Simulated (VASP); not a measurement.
# HfVF6 (Fm-3m) in VASP: single point with r2SCAN+U

Aim: the single point of HfVF6 with r2SCAN+U.

Program: VASP 6.6.1. These are calculated values, not measurements. Logs are shortened: lines on timing, memory, paths and dates and some standing lists are left out, and cuts for length are marked.

**1. The cell of the first run**

The structure is cubic, space group Fm-3m (No. 225). Conventional cell: a = 8.044 Å, b = 8.044 Å, c = 8.044 Å, α = 90.00°, β = 90.00°, γ = 90.00°. F (site symmetry 4mm) has 1 Hf at 1.97 Å and 1 V at 2.05 Å within 2.6 Å. V (site symmetry m-3m) has 6 F at 2.05 Å within 2.7 Å. Within 2.6 Å of Hf (site symmetry m-3m) lie 6 F at 1.97 Å.

**2. Single point, r2SCAN+U, collinear spin, ferromagnetic start**

Input file POSCAR:

```
HfVF6
1.0
    0.0000000000      4.0220454000      4.0220454000
    4.0220454000      0.0000000000      4.0220454000
    4.0220454000      4.0220454000      0.0000000000
F V Hf
6 1 1
Direct
    0.2449100000      0.2449100000      0.7550900000
    0.7550900000      0.7550900000      0.2449100000
    0.7550900000      0.2449100000      0.2449100000
    0.2449100000      0.7550900000      0.7550900000
    0.2449100000      0.7550900000      0.2449100000
    0.7550900000      0.2449100000      0.7550900000
    0.5000000000      0.5000000000      0.5000000000
    0.0000000000      0.0000000000      0.0000000000
```

Input file INCAR.step1:

```
SYSTEM = HfVF6
PREC = Accurate
ENCUT = 520
ISMEAR = -5
SIGMA = 0.1
LREAL = .FALSE.
LASPH = .TRUE.
NELM = 150
ISPIN = 2
MAGMOM = 0.01 0.01 0.01 0.01 0.01 0.01 2.51 0.01
LMAXMIX = 4
LDAU = .TRUE.
LDAUTYPE = 2
LDAUL = -1 2 -1
LDAUU = 0 5.52 0
LDAUJ = 0 0 0
NBANDS = 46
GGA = PE
ALGO = Normal
EDIFF = 1E-4
LWAVE = .TRUE.
LCHARG = .FALSE.
```

Input file INCAR.step2:

```
SYSTEM = HfVF6
PREC = Accurate
ENCUT = 520
EDIFF = 1E-6
ISMEAR = -5
SIGMA = 0.1
LREAL = .FALSE.
LASPH = .TRUE.
NELM = 150
ALGO = Normal
ISIF = 2
LWAVE = .FALSE.
LCHARG = .TRUE.
ISPIN = 2
MAGMOM = 0.01 0.01 0.01 0.01 0.01 0.01 2.51 0.01
LORBIT = 11
LMAXMIX = 4
LDAU = .TRUE.
LDAUTYPE = 2
LDAUL = -1 2 -1
LDAUU = 0 5.52 0
LDAUJ = 0 0 0
LDAUPRINT = 1
METAGGA = R2SCAN
LMIXTAU = .TRUE.
LELF = .TRUE.
LVHAR = .TRUE.
NBANDS = 46
ISTART = 1
```

Input file KPOINTS:

```
regular mesh
0
G
  5 5 5
  0 0 0
```

Potentials or basis: VASP PAW PBE potentials, release 64 (F, V_sv, Hf_pv).

The run is started by

```console
$ cat potpaw_PBE.64/F/POTCAR potpaw_PBE.64/V_sv/POTCAR potpaw_PBE.64/Hf_pv/POTCAR > POTCAR
$ cp INCAR.step1 INCAR
$ mpirun -np 1 vasp_std > vasp.out
$ cp INCAR.step2 INCAR
$ mpirun -np 1 vasp_std > vasp.out
```

OUTCAR:

```text
SYSTEM = HfVF6
   PREC = Accurate
   ENCUT = 520
   EDIFF = 1E-6
   ISMEAR = -5
   LREAL = .FALSE.
   LASPH = .TRUE.
   NELM = 150
   ISIF = 2
   ISPIN = 2
   LORBIT = 11
   METAGGA = R2SCAN
   ISTART = 1

 ion  position               nearest neighbor table
   1  0.245  0.245  0.755-   8 1.97   7 2.05
   2  0.755  0.755  0.245-   8 1.97   7 2.05
   3  0.755  0.245  0.245-   8 1.97   7 2.05
   4  0.245  0.755  0.755-   8 1.97   7 2.05
   5  0.245  0.755  0.245-   8 1.97   7 2.05
   6  0.755  0.245  0.755-   8 1.97   7 2.05
   7  0.500  0.500  0.500-   1 2.05   2 2.05   3 2.05   4 2.05   5 2.05   6 2.05
   8  0.000  0.000  0.000-   1 1.97   2 1.97   3 1.97   4 1.97   5 1.97   6 1.97

  LATTYP: Found a face centered cubic cell.
 ALAT       =     8.0440908000

  Lattice vectors:

 A1 = (   0.0000000000,   4.0220454000,   4.0220454000)
 A2 = (   4.0220454000,   0.0000000000,   4.0220454000)
 A3 = (   4.0220454000,   4.0220454000,   0.0000000000)

Analysis of symmetry for initial positions (statically):
=====================================================================
 Subroutine PRICEL returns:
 Original cell was already a primitive cell.

 Routine SETGRP: Setting up the symmetry group for a
 face centered cubic supercell.

 Subroutine GETGRP returns: Found 48 space group operations
 (whereof 48 operations were pure point group operations)
 out of a pool of 48 trial point group operations.

The static configuration has the point symmetry O_h .

Analysis of symmetry for dynamics (positions and initial velocities):
=====================================================================
 Subroutine PRICEL returns:
 Original cell was already a primitive cell.

 Routine SETGRP: Setting up the symmetry group for a
 face centered cubic supercell.

 Subroutine GETGRP returns: Found 48 space group operations
 (whereof 48 operations were pure point group operations)
 out of a pool of 48 trial point group operations.

The dynamic configuration has the point symmetry O_h .

Analysis of structural, dynamic, and magnetic symmetry:
=====================================================================
 Subroutine PRICEL returns:
 Original cell was already a primitive cell.

 Routine SETGRP: Setting up the symmetry group for a
 face centered cubic supercell.

 Subroutine GETGRP returns: Found 48 space group operations
 (whereof 48 operations were pure point group operations)
 out of a pool of 48 trial point group operations.

The overall configuration has the point symmetry O_h .

 Subroutine INISYM returns: Found 48 space group operations
 (whereof 48 operations are pure point group operations),
 and found     1 'primitive' translations

----------------------------------------------------------------------------------------

                                     Primitive cell

  volume of cell :     130.1280

  direct lattice vectors                    reciprocal lattice vectors
     0.000000000  4.022045400  4.022045400    -0.124314857  0.124314857  0.124314857
     4.022045400  0.000000000  4.022045400     0.124314857 -0.124314857  0.124314857
     4.022045400  4.022045400  0.000000000     0.124314857  0.124314857 -0.124314857

  length of vectors
     5.688031153  5.688031153  5.688031153     0.215319649  0.215319649  0.215319649

  position of ions in fractional coordinates (direct lattice)
     0.244910000  0.244910000  0.755090000
[... 101 lines left out ...]
   LORBIT       =     11    0 simple, 1 ext, 2 COOP (PROOUT), +10 PAW based schemes
 LDA+U is selected, type is set to LDAUTYPE =  2
   angular momentum for each species LDAUL =    -1    2   -1
   U (eV)           for each species LDAUU =   0.0  5.5  0.0
   J (eV)           for each species LDAUJ =   0.0  0.0  0.0
   METAGGA = R2SCAN    functional components
   LHFCALC =     F    Hartree Fock is set to
   AEXX    =    0.0000 exact exchange contribution
   IVDW    =     0    specifies the selected vdW correction
   LEPSILON=     F    determine dielectric tensor
   LRPA    =     F    only Hartree local field effects (RPA)
 spin polarized calculation
 Fermi weights with tetrahedron method with Bloechl corrections
  energy-cutoff  :      520.00
  volume of cell :      130.13
 maximum number of plane-waves:      3523
 NGX is ok and might be reduce to    42
   NGX = 21   NGY = 21   NGZ = 21

atom =   7  type =  2  l = 2

 onsite density matrix

spin component  1

  0.9339  0.0000  0.0000 -0.0000  0.0000
  0.0000  0.9339  0.0000  0.0000 -0.0000
  0.0000  0.0000  0.0719 -0.0000 -0.0000
 -0.0000  0.0000 -0.0000  0.9339  0.0000
  0.0000 -0.0000 -0.0000  0.0000  0.0719

spin component  2

  0.0124 -0.0000 -0.0000 -0.0000 -0.0000
 -0.0000  0.0124  0.0000 -0.0000 -0.0000
 -0.0000  0.0000  0.0641  0.0000 -0.0000
 -0.0000 -0.0000  0.0000  0.0124 -0.0000
 -0.0000 -0.0000 -0.0000 -0.0000  0.0641

 occupancies and eigenvectors

  o =  0.0124  v =  0.0000  0.0000  0.0000  0.0000  0.0000  0.0000  0.0206  0.0000 -0.9998  0.0000      0.0000  0.0000  0.0000  0.0000  0.0000  0.0000  0.0000  0.0000  0.0000  0.0000
  o =  0.0124  v =  0.0000  0.0000  0.0000  0.0000  0.0000  0.0000 -0.9998  0.0000 -0.0206  0.0000      0.0000  0.0000  0.0000  0.0000  0.0000  0.0000  0.0000  0.0000  0.0000  0.0000
  o =  0.0124  v =  0.0000  0.0000  0.0000  0.0000  0.0000  1.0000  0.0000  0.0000  0.0000  0.0000      0.0000  0.0000  0.0000  0.0000  0.0000  0.0000  0.0000  0.0000  0.0000  0.0000
  o =  0.0641  v =  0.0000  0.0000  0.0000  0.0000  0.0000  0.0000  0.0000  1.0000 -0.0000  0.0010      0.0000  0.0000  0.0000  0.0000  0.0000  0.0000  0.0000  0.0000  0.0000  0.0000
  o =  0.0641  v =  0.0000  0.0000  0.0000  0.0000  0.0000  0.0000  0.0000 -0.0010  0.0000  1.0000      0.0000  0.0000  0.0000  0.0000  0.0000  0.0000  0.0000  0.0000  0.0000  0.0000
  o =  0.0719  v =  0.0000  0.0000 -0.9995  0.0000 -0.0304  0.0000  0.0000  0.0000  0.0000  0.0000      0.0000  0.0000  0.0000  0.0000  0.0000  0.0000  0.0000  0.0000  0.0000  0.0000
  o =  0.0719  v =  0.0000 -0.0000 -0.0304  0.0000  0.9995  0.0000  0.0000  0.0000  0.0000  0.0000      0.0000  0.0000  0.0000  0.0000  0.0000  0.0000  0.0000  0.0000  0.0000  0.0000
  o =  0.9339  v =  0.0000 -0.9477  0.0000  0.3190  0.0000  0.0000  0.0000  0.0000  0.0000  0.0000      0.0000  0.0000  0.0000  0.0000  0.0000  0.0000  0.0000  0.0000  0.0000  0.0000
  o =  0.9339  v =  0.0000 -0.3190 -0.0000 -0.9477  0.0000  0.0000  0.0000  0.0000  0.0000  0.0000      0.0000  0.0000  0.0000  0.0000  0.0000  0.0000  0.0000  0.0000  0.0000  0.0000
  o =  0.9339  v =  1.0000  0.0000  0.0000  0.0000  0.0000  0.0000  0.0000  0.0000  0.0000  0.0000      0.0000  0.0000  0.0000  0.0000  0.0000  0.0000  0.0000  0.0000  0.0000  0.0000

 number of electron      65.0000024 magnetization       3.0000003

 Free energy of the ion-electron system (eV)
  ---------------------------------------------------
  ext. energy  EPLUGINS =         0.00000000
  ---------------------------------------------------
  free energy    TOTEN  =      -106.05998629 eV

  energy without entropy =     -106.05998629  energy(sigma->0) =     -106.05998629

 E-fermi :  -0.0094     XC(G=0):  -8.7642

 val. band max:       -0.1446801181   @ k =  -0.4000   0.4000   0.0000
 cond. band min:       4.3736891849   @ k =   0.0000   0.0000   0.0000
 fundamental gap:      4.5183693030
 Fermi energy:        -0.0094103097

 spin component 1

 k-point     1 :       0.0000    0.0000    0.0000
  band No.  band energies     occupation
      1     -64.9128      1.00000
      2     -37.8519      1.00000
      3     -37.8515      1.00000
      4     -37.8514      1.00000
      5     -32.4241      1.00000
      6     -32.4241      1.00000
[... 459 lines left out ...]
     43       8.8015      0.00000
     44      10.2364      0.00000
 Fermi energy:        -0.0094103097

 spin component 2

 k-point     1 :       0.0000    0.0000    0.0000
  band No.  band energies     occupation
      1     -61.6873      1.00000
      2     -34.5708      1.00000
      3     -34.5707      1.00000
      4     -34.5706      1.00000
      5     -32.4084      1.00000
      6     -32.4083      1.00000
[... 459 lines left out ...]
     43       9.1156      0.00000
     44      10.4898      0.00000
 [bands above 44 left out]

------------------------ aborting loop because EDIFF is reached ----------------------------------------

  FORCE on cell =-STRESS in cart. coord.  units (eV):
  Direction    XX          YY          ZZ          XY          YZ          ZX
  --------------------------------------------------------------------------------------
  -------------------------------------------------------------------------------------
  Total        4.3550997      4.3550997      4.3550997      0.0000000      0.0000000      0.0000000
  in kB       53.6213547     53.6213547     53.6213547      0.0000000      0.0000000      0.0000000
  external PRESSURE =      53.6213547 kB  Pullay stress =       0.0000000 kB

 VOLUME and BASIS-vectors are now :
 -----------------------------------------------------------------------------
  energy-cutoff  :      520.00
  volume of cell :      130.13
      direct lattice vectors                 reciprocal lattice vectors
     0.000000000  4.022045400  4.022045400    -0.124314857  0.124314857  0.124314857
     4.022045400  0.000000000  4.022045400     0.124314857 -0.124314857  0.124314857
     4.022045400  4.022045400  0.000000000     0.124314857  0.124314857 -0.124314857

 POSITION                                       TOTAL-FORCE (eV/Angst)
 -----------------------------------------------------------------------------------
      4.02205      4.02205      1.97008         0.000000      0.000000     -0.173180
      4.02205      4.02205      6.07401         0.000000      0.000000      0.173180
      1.97008      4.02205      4.02205        -0.173180      0.000000      0.000000
      6.07401      4.02205      4.02205         0.173180      0.000000      0.000000
      4.02205      1.97008      4.02205         0.000000     -0.173180      0.000000
      4.02205      6.07401      4.02205         0.000000      0.173180      0.000000
      4.02205      4.02205      4.02205         0.000000     -0.000000      0.000000
      0.00000      0.00000      0.00000         0.000000     -0.000000      0.000000
 -----------------------------------------------------------------------------------
    total drift:                                0.000000     -0.000000      0.000000

  FREE ENERGIE OF THE ION-ELECTRON SYSTEM (eV)
  ---------------------------------------------------
  free  energy   TOTEN  =      -106.0599862926 eV

  energy  without entropy=     -106.0599862926  energy(sigma->0) =     -106.05998629

 total charge

# of ion       s       p       d       tot
------------------------------------------
    1        1.741   4.437   0.000   6.178
    2        1.741   4.437   0.000   6.178
    3        1.741   4.437   0.000   6.178
    4        1.741   4.437   0.000   6.178
    5        1.741   4.437   0.000   6.178
    6        1.741   4.437   0.000   6.178
    7        2.116   6.109   3.089  11.314
    8        0.327   6.743   1.461   8.530
--------------------------------------------------
tot         12.887  39.473   4.550  56.910

 magnetization (x)

# of ion       s       p       d       tot
------------------------------------------
    1       -0.000   0.003   0.000   0.003
    2       -0.000   0.003   0.000   0.003
    3       -0.000   0.003   0.000   0.003
    4       -0.000   0.003   0.000   0.003
    5       -0.000   0.003   0.000   0.003
    6       -0.000   0.003   0.000   0.003
    7        0.013   0.012   2.770   2.794
    8       -0.001  -0.001   0.016   0.014
--------------------------------------------------
tot          0.011   0.030   2.786   2.826
```

It took 6.9 min on 1 thread of Intel Xeon Platinum 8259CL at 2.50GHz (Skylake/Cascade Lake), shared host; peak memory 0.4 GiB.

Results:

```
Free energy                                           : -106.0600 eV
Pressure                                              : 5.4 GPa
Largest force                                         : 0.173 eV/Å
Band gap on the k mesh                                : 4.52 eV (least direct gap 4.82 eV)
Net moment                                            : 3.00 μB per cell
Site moments                                          : F +0.00; V +2.79; Hf +0.01 μB
Valence electrons inside the program's atomic spheres : F 6.18; V 11.31; Hf 8.53
```

Forces on the atoms (eV/Å):
```
F    0.000  0.000 -0.173
F    0.000  0.000  0.173
F   -0.173  0.000  0.000
F    0.173  0.000  0.000
F    0.000 -0.173  0.000
F    0.000  0.173  0.000
V    0.000  0.000  0.000
Hf   0.000  0.000  0.000
```

Eigenvalues of the final occupation matrices:
```
    site  spin  trace               eigenvalues
site 7 d     1   2.95  0.07 0.07 0.93 0.93 0.93
site 7 d     2   0.17  0.01 0.01 0.01 0.06 0.06
```

Caveat: the cell stands under pressure; the PAW data sets were made with another functional, which shifts forces and pressure a little; spin-orbit coupling is left out, which moves the levels of the heavy elements; an odd mesh through Γ misses points on the zone boundary, where band edges can lie. The state reached can hang on the start; a lower one may exist.
